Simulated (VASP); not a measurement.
# LaP (Fm-3m) in VASP: single point with PBEsol

Aim: the single point of LaP with PBEsol.

Everything below comes from runs of VASP 6.6.1. Logs are shortened: lines on timing, memory, paths and dates and some standing lists are left out, and cuts for length are marked.

### 1 The cell of the first run

It takes space group Fm-3m (No. 225, cubic). Conventional cell: a = 6.025 Å, b = 6.025 Å, c = 6.025 Å, α = 90.00°, β = 90.00°, γ = 90.00°. La (site symmetry m-3m) has 6 P at 3.01 Å within 4.0 Å. Within 4.0 Å of P (site symmetry m-3m) lie 6 La at 3.01 Å.

### 2 Single point, PBEsol

Contents of INCAR:

```
PREC = Accurate
ENCUT = 500
EDIFF = 1E-6
ISMEAR = -1
SIGMA = 0.1
LREAL = F
LASPH = T
NELM = 200
ALGO = Normal
ISIF = 2
LWAVE = F
LCHARG = F
GGA = PS
NBANDS = 15
GGA_COMPAT = F
LMAXMIX = 6
```

Contents of KPOINTS:

```
regular mesh
0
Gamma
  9 9 9
```

Contents of POSCAR:

```
LaP
1.0
    0.0000000000      3.0125000000      3.0125000000
    3.0125000000      0.0000000000      3.0125000000
    3.0125000000      3.0125000000      0.0000000000
La P
1 1
Direct
    0.0000000000      0.0000000000      0.0000000000
    0.5000000000      0.5000000000      0.5000000000
```

Potentials or basis: VASP PAW PBE potentials, release 64 (La, P).

The run is started by

```console
cat potpaw_PBE.64/La/POTCAR potpaw_PBE.64/P/POTCAR > POTCAR
mpirun -np 1 vasp_std > vasp.out
```

OUTCAR:

```text
PREC = Accurate
   ENCUT = 500
   EDIFF = 1E-6
   ISMEAR = -1
   LREAL = F
   LASPH = T
   NELM = 200
   ISIF = 2
   GGA = PS

 ion  position               nearest neighbor table
   1  0.000  0.000  0.000-   2 3.01   2 3.01   2 3.01   2 3.01   2 3.01   2 3.01
   2  0.500  0.500  0.500-   1 3.01   1 3.01   1 3.01   1 3.01   1 3.01   1 3.01

  LATTYP: Found a face centered cubic cell.
 ALAT       =     6.0250000000

  Lattice vectors:

 A1 = (   0.0000000000,   3.0125000000,   3.0125000000)
 A2 = (   3.0125000000,   0.0000000000,   3.0125000000)
 A3 = (   3.0125000000,   3.0125000000,   0.0000000000)

Analysis of symmetry for initial positions (statically):
=====================================================================
 Subroutine PRICEL returns:
 Original cell was already a primitive cell.

 Routine SETGRP: Setting up the symmetry group for a
 face centered cubic supercell.

 Subroutine GETGRP returns: Found 48 space group operations
 (whereof 48 operations were pure point group operations)
 out of a pool of 48 trial point group operations.

The static configuration has the point symmetry O_h .

Analysis of symmetry for dynamics (positions and initial velocities):
=====================================================================
 Subroutine PRICEL returns:
 Original cell was already a primitive cell.

 Routine SETGRP: Setting up the symmetry group for a
 face centered cubic supercell.

 Subroutine GETGRP returns: Found 48 space group operations
 (whereof 48 operations were pure point group operations)
 out of a pool of 48 trial point group operations.

The dynamic configuration has the point symmetry O_h .

 Subroutine INISYM returns: Found 48 space group operations
 (whereof 48 operations are pure point group operations),
 and found     1 'primitive' translations

----------------------------------------------------------------------------------------

                                     Primitive cell

  volume of cell :      54.6778

  direct lattice vectors                    reciprocal lattice vectors
     0.000000000  3.012500000  3.012500000    -0.165975104  0.165975104  0.165975104
     3.012500000  0.000000000  3.012500000     0.165975104 -0.165975104  0.165975104
     3.012500000  3.012500000  0.000000000     0.165975104  0.165975104 -0.165975104

  length of vectors
     4.260318357  4.260318357  4.260318357     0.287477312  0.287477312  0.287477312

  position of ions in fractional coordinates (direct lattice)
     0.000000000  0.000000000  0.000000000
     0.500000000  0.500000000  0.500000000

  ion indices of the primitive-cell ions
   primitive index   ion index
                 1           1
[... 85 lines left out ...]
   NUPDOWN=      -1.0000    fix difference up-down
   EMIN   =  10.00;   EMAX   =-10.00  energy-range for DOS
   EFERMI =   0.00;   METHOD = LEGACY
   ISMEAR =    -1;   SIGMA  =   0.10  broadening in eV -4-tet -1-fermi 0-gaus
   EFERMI_NEDOS =   21; number of points for ismear=-14 and -15
   IALGO  =     38    algorithm
   IMIX   =      4    mixing-type and parameters
     AMIX     =   0.40;   BMIX     =  1.00
     AMIX_MAG =   1.60;   BMIX_MAG =  1.00
  volume/ion in A,a.u.               =      27.34       184.49
  Fermi-wavevector in a.u.,A,eV,Ry     =   1.086870  2.053887 16.072390  1.181287
  Thomas-Fermi vector in A             =   2.223017
   LORBIT       =      0    0 simple, 1 ext, 2 COOP (PROOUT), +10 PAW based schemes
   GGA     = PS    functional components
   LHFCALC =     F    Hartree Fock is set to
   AEXX    =    0.0000 exact exchange contribution
   IVDW    =     0    specifies the selected vdW correction
   LEPSILON=     F    determine dielectric tensor
   LRPA    =     F    only Hartree local field effects (RPA)
 non-spin polarized calculation
  energy-cutoff  :      500.00
  volume of cell :       54.68
 maximum number of plane-waves:      1411
   NGX = 15   NGY = 15   NGZ = 15

 number of electron      15.9999999 magnetization

 Free energy of the ion-electron system (eV)
  ---------------------------------------------------
  ext. energy  EPLUGINS =         0.00000000
  ---------------------------------------------------
  free energy    TOTEN  =       -14.22321756 eV

  energy without entropy =      -14.21382731  energy(sigma->0) =      -14.21852244

 E-fermi :   6.4389     XC(G=0):  -9.8513

 val. band max:        6.2902133602   @ k =   0.1111   0.1111   0.0000
 cond. band min:       6.4669761333   @ k =   0.0000   0.0000   0.0000
 fundamental gap:      0.1767627730
 Fermi energy:         6.4388985435

 k-point     1 :       0.0000    0.0000    0.0000
  band No.  band energies     occupation
      1     -25.3603      2.00000
      2      -8.8824      2.00000
      3      -8.8824      2.00000
      4      -8.8824      2.00000
      5      -2.8053      2.00000
      6       6.4670      0.86053
      7       6.4670      0.86053
      8       6.4670      0.86053
      9       8.0952      0.00000
     10       8.0952      0.00000
     11       8.0952      0.00000
     12       8.9704      0.00000
     13       8.9704      0.00000
     14       9.0758      0.00000
[... 401 lines left out ...]
      2      -9.3835      2.00000
      3      -9.0778      2.00000
      4      -9.0778      2.00000
      5      -2.3861      2.00000
      6       5.2909      1.99998
      7       6.2305      1.77861
      8       6.2305      1.77861
      9       6.2341      1.77145
     10       9.3677      0.00000
     11       9.4047      0.00000
     12       9.4787      0.00000
     13       9.4787      0.00000
     14       9.5863      0.00000
     15      10.0443      0.00000

 [... further k-points ...]

------------------------ aborting loop because EDIFF is reached ----------------------------------------

  FORCE on cell =-STRESS in cart. coord.  units (eV):
  Direction    XX          YY          ZZ          XY          YZ          ZX
  --------------------------------------------------------------------------------------
  -------------------------------------------------------------------------------------
  Total       -0.6178561     -0.6178561     -0.6178561      0.0000000      0.0000000     -0.0000000
  in kB      -18.1045087    -18.1045087    -18.1045087      0.0000000      0.0000000     -0.0000000
  external PRESSURE =     -18.1045087 kB  Pullay stress =       0.0000000 kB

 VOLUME and BASIS-vectors are now :
 -----------------------------------------------------------------------------
  energy-cutoff  :      500.00
  volume of cell :       54.68
      direct lattice vectors                 reciprocal lattice vectors
     0.000000000  3.012500000  3.012500000    -0.165975104  0.165975104  0.165975104
     3.012500000  0.000000000  3.012500000     0.165975104 -0.165975104  0.165975104
     3.012500000  3.012500000  0.000000000     0.165975104  0.165975104 -0.165975104

 POSITION                                       TOTAL-FORCE (eV/Angst)
 -----------------------------------------------------------------------------------
      0.00000      0.00000      0.00000         0.000000      0.000000      0.000000
      3.01250      3.01250      3.01250         0.000000      0.000000      0.000000
 -----------------------------------------------------------------------------------
    total drift:                                0.000000     -0.000000     -0.000000

  FREE ENERGIE OF THE ION-ELECTRON SYSTEM (eV)
  ---------------------------------------------------
  free  energy   TOTEN  =       -14.2232175615 eV

  energy  without entropy=      -14.2138273121  energy(sigma->0) =      -14.21852244
```

stdout:

```text
POSCAR found type information on POSCAR LaP
 POSCAR found :  2 types and       2 ions
 scaLAPACK will be used
 -----------------------------------------------------------------------------
|                                                                             |
|                                                                             |
|     You enforced a specific xc type in the INCAR file but a different       |
|     I HOPE YOU KNOW WHAT YOU ARE DOING!                                     |
|                                                                             |
 -----------------------------------------------------------------------------

 LDA part: xc-table for (Slater+PW92), standard interpolation
 POSCAR, INCAR and KPOINTS ok, starting setup
 FFT: planning ... GRIDC
 FFT: planning ... GRID_SOFT
 FFT: planning ... GRID
 WAVECAR not read
 entering main loop
```

Wall time 52 s (1 thread of AMD EPYC 7R43 (Zen 3), shared host); peak memory 0.16 GiB.

What came out:

```yaml
Free_energy: -14.2232 eV
Pressure: -1.8 GPa
Band_gap_on_the_k_mesh: zero (bands 8 and 9 overlap by 0.23 eV)
```

Levels at points of the mesh, in eV from the Fermi level:
| k point | band 4 | band 5 | band 6 | band 7 | band 8 | band 9 | band 10 | band 11 | band 12 | band 13 |
| --- | --- | --- | --- | --- | --- | --- | --- | --- | --- | --- |
| (0.00, 0.00, 0.00) | -15.32 | -9.24 | 0.03 | 0.03 | 0.03 | 1.66 | 1.66 | 1.66 | 2.53 | 2.53 |

Caveat: the PAW data sets were made with another functional, which shifts forces and pressure a little; spin-orbit coupling is left out, which moves the levels of the heavy elements.
